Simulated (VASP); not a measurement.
# TaAgO3: the relaxed cell at several levels, part 4 of 4

How close do the usual functionals, with and without dispersion, come to the cell of TaAgO3? The start is a cell from a database of measured crystal structures.

VASP 6.6.1, plane waves and PAW; the level of theory is named at each step.

So far. Step 4 (Relaxation with r2SCAN): It ends at 12.15 Å³/atom, +0.4 % from the start, with -0.04 GPa left. Step 7 (Relaxation with AM05): It ends at 12.00 Å³/atom, -0.8 % from the start, with -0.02 GPa left.

**8. Relaxation with BLYP + D3(BJ)**

This step: BLYP with D3(BJ); plane waves and PAW (Ta_pv, Ag, O) (VASP 6.6.1).

BLYP comes from molecular chemistry and underbinds dense solids. A dispersion term adds the long-range attraction that semilocal functionals lack. D3 with Becke-Johnson damping keeps a finite attraction at short range.

File INCAR:

```
SYSTEM = TaAgO3
PREC = Accurate
ENCUT = 560
EDIFF = 1E-06
NELM = 100
ISMEAR = -1
SIGMA = 0.05
LREAL = .FALSE.
ALGO = Normal
GGA = B5
ALDAX = 1
AGGAX = 1
AGGAC = 1
ALDAC = 0
IVDW = 12
VDW_S6 = 1
VDW_S8 = 2.6996
VDW_A1 = 0.4298
VDW_A2 = 4.2359
NBANDS = 50
LASPH = .TRUE.
LORBIT = 11
LWAVE = .FALSE.
LCHARG = .FALSE.
KPAR = 8
IBRION = 2
NSW = 60
ISIF = 3
EDIFFG = -0.01
```

File POSCAR:

```
TaAgO3
1.0
    2.7640500000      1.5958250116      4.5719666667
   -2.7640500000      1.5958250116      4.5719666667
    0.0000000000     -3.1916500231      4.5719666667
Ta Ag O
2 2 6
Direct
    0.0000000000      0.0000000000      0.0000000000
    0.5000000000      0.5000000000      0.5000000000
    0.2492000000      0.2492000000      0.2492000000
    0.7492000000      0.7492000000      0.7492000000
    0.8108000000      0.7009000000      0.2413000000
    0.2413000000      0.8108000000      0.7009000000
    0.7009000000      0.2413000000      0.8108000000
    0.7413000000      0.2009000000      0.3108000000
    0.2009000000      0.3108000000      0.7413000000
    0.3108000000      0.7413000000      0.2009000000
```

File KPOINTS:

```
Automatic mesh
0
Gamma
5 5 5
0 0 0
```

PAW data sets: Ta_pv, Ag and O (PBE family, release 64).

On the command line:

```sh
mpirun -np 8 vasp_std
```

What it wrote:

```text
[banner, memory and clock lines left out]
running    8 mpi-ranks, on    1 nodes
[...]
[... a notice as in an earlier step ...]

 [... a notice as in an earlier step ...]

 LDA part: xc-table for (Slater(with rela. corr.)+VWN5), standard interpolation
 POSCAR, INCAR and KPOINTS ok, starting setup
[...]
entering main loop
       N       E                     dE             d eps       ncg     rms          rms(c)
DAV:   1     0.774919616751E+03    0.77492E+03   -0.45542E+04  1900   0.172E+03
DAV:   2    -0.303058092403E+02   -0.80523E+03   -0.76085E+03  2106   0.460E+02
DAV:   3    -0.922490163541E+02   -0.61943E+02   -0.61223E+02  2234   0.129E+02
DAV:   4    -0.932762103506E+02   -0.10272E+01   -0.10242E+01  2112   0.177E+01
[...]
DAV:  13    -0.741312158815E+02    0.30809E-04   -0.22731E-04  2092   0.825E-02    0.113E-02
DAV:  14    -0.741312158219E+02    0.59623E-07   -0.10301E-05  2022   0.181E-02    0.263E-03
DAV:  15    -0.741312156737E+02    0.14823E-06   -0.18104E-07  1072   0.245E-03
   1 F= -.80210564E+02 E0= -.80210564E+02  d E =-.802106E+02
[... from here on, the cycles between the ionic steps are left out ...]
   2 F= -.80203992E+02 E0= -.80203992E+02  d E =0.657182E-02
   3 F= -.80365287E+02 E0= -.80365287E+02  d E =-.154723E+00
   4 F= -.80403706E+02 E0= -.80403706E+02  d E =-.384189E-01
   5 F= -.80404612E+02 E0= -.80404612E+02  d E =-.393249E-01
   6 F= -.80407315E+02 E0= -.80407315E+02  d E =-.270305E-02
   7 F= -.80407580E+02 E0= -.80407580E+02  d E =-.296812E-02
   8 F= -.80409677E+02 E0= -.80409677E+02  d E =-.209756E-02
   9 F= -.80413726E+02 E0= -.80413726E+02  d E =-.614624E-02
  10 F= -.80410964E+02 E0= -.80410964E+02  d E =-.338375E-02
  11 F= -.80414475E+02 E0= -.80414475E+02  d E =-.689513E-02
  12 F= -.80416392E+02 E0= -.80416392E+02  d E =-.191695E-02
  13 F= -.80416516E+02 E0= -.80416516E+02  d E =-.204076E-02
  14 F= -.80417028E+02 E0= -.80417028E+02  d E =-.512391E-03
  15 F= -.80417031E+02 E0= -.80417031E+02  d E =-.514969E-03
  16 F= -.80417174E+02 E0= -.80417174E+02  d E =-.142808E-03
  17 F= -.80417181E+02 E0= -.80417181E+02  d E =-.150118E-03
[...]
reached required accuracy - stopping structural energy minimisation
```

Elapsed: 12 min, on 8 MPI ranks of Intel Xeon Platinum 8259CL at 2.50GHz (Skylake/Cascade Lake), shared host; peak memory 3.7 GiB; 1.6 h of CPU time.

Parts of OUTCAR (step 8):

```text
 Edisp (eV)   -5.95444

 Edisp (eV)   -5.95375

  Total      -0.02039    -0.02039    -0.09697     0.00000    -0.00000     0.00000
  in kB      -0.26428    -0.26428    -1.25660     0.00000    -0.00000     0.00000
  external pressure =       -0.60 kB  Pullay stress =        0.00 kB

 POSITION                                       TOTAL-FORCE (eV/Angst)
 -----------------------------------------------------------------------------------
     -0.00000      0.00000      0.00586         0.000000      0.000000      0.004404
      0.00000      0.00000      6.95857         0.000000      0.000000      0.004404
      0.00000      0.00000      3.48436         0.000000     -0.000000     -0.004670
      0.00000      0.00000     10.43707         0.000000     -0.000000     -0.004670
      0.35522      1.60256      8.11708        -0.004625     -0.007656      0.000089
     -1.56547     -0.49365      8.11708         0.008942     -0.000177      0.000089
      1.21024     -1.10891      8.11708        -0.004318      0.007833      0.000089
      1.56462      0.49315      5.79951         0.004318      0.007833      0.000089
     -0.35522     -1.60157      5.79951         0.004625     -0.007656      0.000089
     -1.20939      1.10842      5.79951        -0.008942     -0.000177      0.000089
 -----------------------------------------------------------------------------------
    total drift:                               -0.000000      0.000000      0.000410

  FREE ENERGIE OF THE ION-ELECTRON SYSTEM (eV)
  ---------------------------------------------------
  free  energy   TOTEN  =       -80.4171808823 eV

  energy  without entropy=      -80.4171808802  energy(sigma->0) =      -80.41718088

[... 2 parts as in an earlier step ...]

[... 2 further parts left out ...]
[key lines of the parts left out:]
E-fermi :   5.1838
```

It ends at 12.36 Å³/atom, +2.2 % from the start, with -0.06 GPa left.

**9. The cells as a table**

This step: relaxed cells at several levels; plane waves and PAW (VASP 6.6.1).

This step runs nothing: it gathers the runs above.

Cost is the wall time of each run times its ranks. Results by level, by row:

| level | volume (Å³/atom) | change from the start (%) | cost (core minutes) |
| --- | --- | --- | --- |
| LDA | 11.67 | -3.6 | 30.9 |
| PBEsol | 11.97 | -1.1 | 42.3 |
| r2SCAN | 12.15 | 0.4 | 169 |
| AM05 | 12 | -0.8 | 68.1 |
| BLYP + D3(BJ) | 12.36 | 2.2 | 95.7 |

**10. Outcome**

* volume, LDA: 11.67 Å³/atom
* volume, PBEsol: 11.97 Å³/atom
* volume, r2SCAN: 12.15 Å³/atom
* volume, AM05: 12.00 Å³/atom
* volume, BLYP + D3(BJ): 12.36 Å³/atom

**Reading.** For TaAgO3 the levels give volumes between 11.67 Å³/atom (LDA) and 12.36 Å³/atom (BLYP + D3(BJ)), a spread of 6.0 %, while the cost of the finished runs spans a factor of 5.5. Against the volume of the start, a cell from experiment, r2SCAN comes nearest (+0.4 %) and LDA lies farthest (-3.6 %); thermal expansion is in that cell alone. Within 2 % of it: PBEsol, r2SCAN and AM05. The costs hold the number of ionic steps as well as the price of the functional. Within 0.02 Å all end in space group R-3c; the runs can't lower the symmetry of the start. Spin-orbit coupling is left out. Not obtained: r2SCAN + rVV10, because the run hit its time limit. Not obtained: rev-vdW-DF2, because the run hit its time limit. Each is a single relaxation on the plane waves of the start cell, so larger changes of volume carry a basis-set error that was not tested here. Zero-point and thermal expansion are not included.

[Lines on the potential files, build, host, timing and source positions are cut from VASP's logs without a mark.]

[Logs are printed without paths, hosts, clocks, repeated set-up lines and the standing remarks that a program may print on its own settings, such as how far it seeks lower states.]

[Hosts, paths, dates, database ids (printed as entryN), source tags and the programs' standing remarks are cut or masked in the printed files.]

[A measured line is paired with the nearest computed mode of its activity, which favours agreement.]

[In band tables of VASP the shares of atoms and orbitals are scaled to a sum of 1 inside the atoms' spheres.]
